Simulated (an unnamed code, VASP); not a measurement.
# SiO2 (Stishovite): VASP beside the unnamed code, part 2 of 2

Wanted: the spread between two codes on one cell, functional and k mesh. The cell is taken from a series of runs on this material, whose earlier steps may have relaxed, scaled, displaced or heated it; both programs get it as it stands.

VASP 6.6.1 and the unnamed code.

So far: Set-up; VASP: zone-centre phonons, PBEsol.

**3. The unnamed code: zone-centre phonons, PBEsol**

Level of this step: the unnamed code beside VASP: Kohn-Sham DFT, plane waves, PBEsol (unnamed code).

The unnamed code runs on its PAW soft_1 files.

The same cell, functional and mesh now go to the unnamed code, which takes its cutoff from its data sets.

Input file input.yaml:

```yaml
crystal:
  lattice:
    - [4.1773, 0.0, 0.0]
    - [0.0, 4.1773, 0.0]
    - [0.0, 0.0, 2.6652]
  atoms:
    - { symbol: Si, position: [0.0, 0.0, 0.0] }
    - { symbol: Si, position: [0.5, 0.5, 0.5] }
    - { symbol: O, position: [0.3056219743, 0.3056219743, 0.0] }
    - { symbol: O, position: [0.1943780257, 0.8056219743, 0.5] }
    - { symbol: O, position: [0.6943780257, 0.6943780257, 0.0] }
    - { symbol: O, position: [0.8056219743, 0.1943780257, 0.5] }
kpoints:
  mp_grid: { grid: [6, 6, 8] }
hamiltonian:
  xc: pbesol
  pseudopotentials: { kind: paw, paw: { folder: soft_1 }, xc_functional: pbe }
scf:
  occupations: { method: fixed }
output:
  eigenvalues: true
phonons:
  method: dfpt
```

Started as:

```sh
$ dft run input.yaml --threads 4 --pin off --max-ram 8192MiB --backend cpu --events-out ev --progress --plain --runs-dir out
```

Numbers of over 12 decimals in the logs are rounded to 6 here.

What it wrote:

```text
zone centre: on kpoints.mp_grid the ground state, and the responses unless they are solved on pairs of k-points, stand on 100 of the mesh's 288 k-points, reduced under 2 symmetry operations, with k and −k counted as one. Each operation leaves every solved displacement unchanged or reverses it
Engine: dft, x86_64-unknown-linux-gnu
Pseudopotentials: kind: paw
Pseudopotential: Si, paw, valence charge 4, recommended cutoff 420 eV (normal), soft_1/Si.paw
Pseudopotential: O, paw, valence charge 6, recommended cutoff 420 eV (normal), soft_1/O.paw
Functional definition: PBEsol
  exchange = pbesol_x
  correlation = pbesol_c
Crystal: 6 atoms, lattice volume = 46.507 Å³
Basis set: ecut = 420 eV, 913 PW (Γ), exchange–correlation on 60×60×36 points (8 copies of the dense FFT grid, shifted against one another)
Bands: 22, of which v1, the nominal top of the filled ones, is band 16 counted from 1 (15 counted from 0)
Symmetry: 16 space group operations
k-points: 100 of 288 (irreducible under 2 space group operations, time reversal used)
Non-local potential: Si, projectors of the file, l = 0: 2, l = 1: 2, l = 2: 1
Non-local potential: O, projectors of the file, l = 0: 2, l = 1: 2, l = 2: 1
PAW form: soft (Blöchl's): semilocal exchange-correlation on the pseudo side does not see the compensation charge
PAW frozen core: Si, regenerated for the run's functional, and the local potential with it (the file was generated under x = pbe(κ = 0.804, μ = 0.219515), c = pbe(β = 0.066725))
PAW frozen core: O, regenerated for the run's functional, and the local potential with it (the file was generated under x = pbe(κ = 0.804, μ = 0.219515), c = pbe(β = 0.066725))
PAW one-centre angular grid: Si, 110 points (default); XC on 64 Gauss nodes
PAW one-centre angular grid: O, 110 points (default); XC on 64 Gauss nodes
Initial density: superposition of atomic densities (chi_scale 0.1, normalization cell, long waves kept (reshape's long-wave potential 0.00 eV rms))
Initial wavefunctions: pseudopotential atomic-orbital guess
Functional: x = pbesol(κ = 0.804, μ = 0.123457), c = pbesol(β = 0.046)
SCF iter   1: F=—  HF=-3494.748433 eV  |F-HF|=—  |Δ(HF+E_count)|=         —  Δρ=1.36e-1  dr2=6.97e0  ethr=3.10e-3  ⟨swp⟩=4.2  Hψ=9912  notcnv=0  defer=390
preconditioner: auto → none  [insulator: Δε(μ)=6.639 eV  Ē_g=19.550 eV  n_scr=10 (ndim 8)  ℏωp=30.8 eV  f_vac=0.000  ε∞_Penn≈3.5]
SCF iter   2: F=—  HF=-3492.955088 eV  |F-HF|=—  |Δ(HF+E_count)|=    1.79e0  Δρ=6.21e-2  dr2=6.43e-1  ethr=3.10e-3  ⟨swp⟩=3.0  Hψ=5246  notcnv=0  defer=364
SCF iter   3: F=—  HF=-3492.820884 eV  |F-HF|=—  |Δ(HF+E_count)|=   1.34e-1  Δρ=2.26e-2  dr2=8.45e-2  ethr=2.01e-3  ⟨swp⟩=2.3  Hψ=3844  notcnv=0  defer=398
SCF iter   4: F=—  HF=-3492.836297 eV  |F-HF|=—  |Δ(HF+E_count)|=   1.54e-2  Δρ=1.94e-3  dr2=7.13e-4  ethr=2.64e-4  ⟨swp⟩=2.0  Hψ=2470  notcnv=0  defer=400
SCF iter   5: F=—  HF=-3492.836665 eV  |F-HF|=—  |Δ(HF+E_count)|=   3.68e-4  Δρ=2.13e-4  dr2=7.48e-6  ethr=2.23e-6  ⟨swp⟩=2.0  Hψ=3504  notcnv=0  defer=400
SCF iter   6: F=—  HF=-3492.836675 eV  |F-HF|=—  |Δ(HF+E_count)|=   1.06e-5  Δρ=3.75e-5  dr2=3.93e-7  ethr=2.34e-8  ⟨swp⟩=2.0  Hψ=3627  notcnv=0  defer=180
SCF iter   7: F=—  HF=-3492.836675 eV  |F-HF|=—  |Δ(HF+E_count)|=   4.19e-7  Δρ=4.79e-6  dr2=5.19e-9  ethr=1.23e-9  ⟨swp⟩=2.2  Hψ=3366  notcnv=0  defer=173
SCF iter   8: F=-3492.836675 eV  HF=-3492.836675 eV  |F-HF|=6.37e-12  |Δ(HF+E_count)|=  1.86e-10  Δρ=6.26e-7  dr2=8.50e-11  ethr=1.00e-12  ⟨swp⟩=12.3  Hψ=16816  notcnv=0
SCF 1 converged in 8 iterations: F = -3492.836675 eV  dr2 = 8.50e-11
  greatest PAW one-centre occupation: 0.858 electrons in one spin orbital (limit 2), on the O atom at site 5 (counted from 0), in its partial waves of l = 0
DFPT response loops at Γ: preconditioner auto → none (the input reference at scf.mixing.eps_inf says where Resta's filter doesn't serve); β = 0.50; Broyden in place of MSR1
SCF converged after 8 iterations
Free energy (F): -3492.836675 eV
Harris-Foulkes:  -3492.836675 eV  (|F-HF|=6.37e-12)
Internal energy: -3492.836675 eV  (E = F + TS)
E sigma→0 (E₀):  -3492.836675 eV
Fermi energy:    10.490393 eV
--- Per-component energies (eV) ---
  E_band       = 62.391615
  E_kinetic    = 785.744811
  E_local      = -1197.265527  (includes V_loc(G=0)·N_el)
  E_nonlocal   = 251.744838
  E_hartree    = 436.064756
  E_xc         = -401.237798
  E_vxc        = -467.906240  (∫ρ·V_xc dr)
  E_paw        = -1627.657154  (= ΣΔE_a)
  E_vpaw       = -182.059081  (= ΣTr[D̂ρ^β])
  E_aug_tail   = 0.003173  (compensation charges beyond the density's cutoff)
  E_ewald      = -1740.438047
  E_core_change = 0.204273  (= ΣΔE_core)
  E_smearing   = -0.000000  (= −TS)
  E_closure    = -0.000000  (closes the sum)
  Σ components = -3492.836675   (vs F -3492.836675, Δ=0.00e0)
--- Band table (eV; the first three rows and the last of 100) ---
  k-point 0: bands = [... 12 lower, 7.9804, 9.5928, 9.5928, 10.4904, 16.0713, 17.0650, 18.8613, 18.8613, ... 2 higher]
  k-point 1: bands = [... 12 lower, 7.2592, 9.4393, 9.4393, 10.2960, 16.7994, 18.1747, 19.7580, 19.7580, ... 2 higher]
  k-point 2: bands = [... 12 lower, 6.0707, 8.9542, 8.9542, 9.6779, 17.9422, 20.2824, 20.4973, 21.6440, ... 2 higher]
  k-point 99: bands = [... 12 lower, 8.7115, 8.7115, 8.9094, 8.9094, 17.5890, 17.5890, 21.3516, 21.3516, ... 2 higher]
--- Phonons (Γ-DFPT): 4 representative perturbations + reference, on 100 of 288 k-points (Σ response iterations 12) ---
  k mesh reduced under 2 symmetry operations, with k and −k counted as one. Each operation leaves every solved displacement unchanged or reverses it
  ASR residual: 1.941e-4 → 0.000e0 eV/Å²; symmetrization residual: 1.035e-6 eV/Å²
  ASR residual per site (eV/Å²): 1.94e-4 1.94e-4 1.22e-4 1.22e-4 1.22e-4 1.22e-4
  Γ frequencies (cm⁻¹): 0.00 0.00 0.00 211.40 379.23 455.49 455.49 578.21 578.21 581.42 581.42 582.84 658.24 749.05 755.72 822.11 822.11 941.35
  non-analytic LO–TO correction: not included (Born effective charges unavailable; polar crystals: no LO–TO splitting at Γ)
```

Elapsed: 34 s, on 4 threads of Intel Xeon at 2.50GHz (Skylake/Cascade Lake), shared host; peak memory 0.64 GiB.

**4. Side by side**

Known differences besides the potentials themselves: fixed occupations in the unnamed code, narrow Gaussian smearing in VASP; the cutoff is 420 eV in the unnamed code and 600 eV in VASP; the unnamed code makes its cores anew for this functional, VASP keeps those of its PBE data sets. Total energies have different zeros and are not compared.

Zone-centre modes by rising frequency (cm⁻¹; imaginary ones negative):

```csv
program,modes
unnamed code,"0.0, 0.0, 0.0, 211.4, 379.2, 455.5, 455.5, 578.2, 578.2, 581.4, 581.4, 582.8, 658.2, 749.0, 755.7, 822.1, 822.1, 941.4"
VASP,"-0.1, 0.0, 0.0, 212.2, 382.4, 459.7, 459.7, 583.0, 583.0, 586.3, 587.2, 587.2, 667.1, 753.3, 763.7, 826.2, 826.2, 945.1"
```

The two lists differ in the order or number of single and degenerate modes, so they aren't paired one by one; the r.m.s. figure in the results sets the two lists side by side in order.

**5. Summary of results**

| Item | Value |
| --- | --- |
| r.m.s. difference of the optical zone-centre modes, each program's sorted by frequency (zone-centre phonons, PBEsol) | 5.0 cm⁻¹ |

The r.m.s. difference of the optical zone-centre modes, each program's sorted by frequency is 5.0 cm⁻¹ (zone-centre phonons, PBEsol). How closely two codes agree says nothing of how well the functional describes the real material.

[Lines on the potential files, build, host, timing and source positions are cut from VASP's logs without a mark.]

[Logs are printed without paths, hosts, clocks, repeated set-up lines and the standing remarks that a program may print on its own settings, such as how far it seeks lower states.]

[Hosts, paths, dates, database ids (printed as entryN), source tags and the programs' standing remarks are cut or masked in the printed files.]

[VASP runs that did not converge can be left out without a line of their own.]
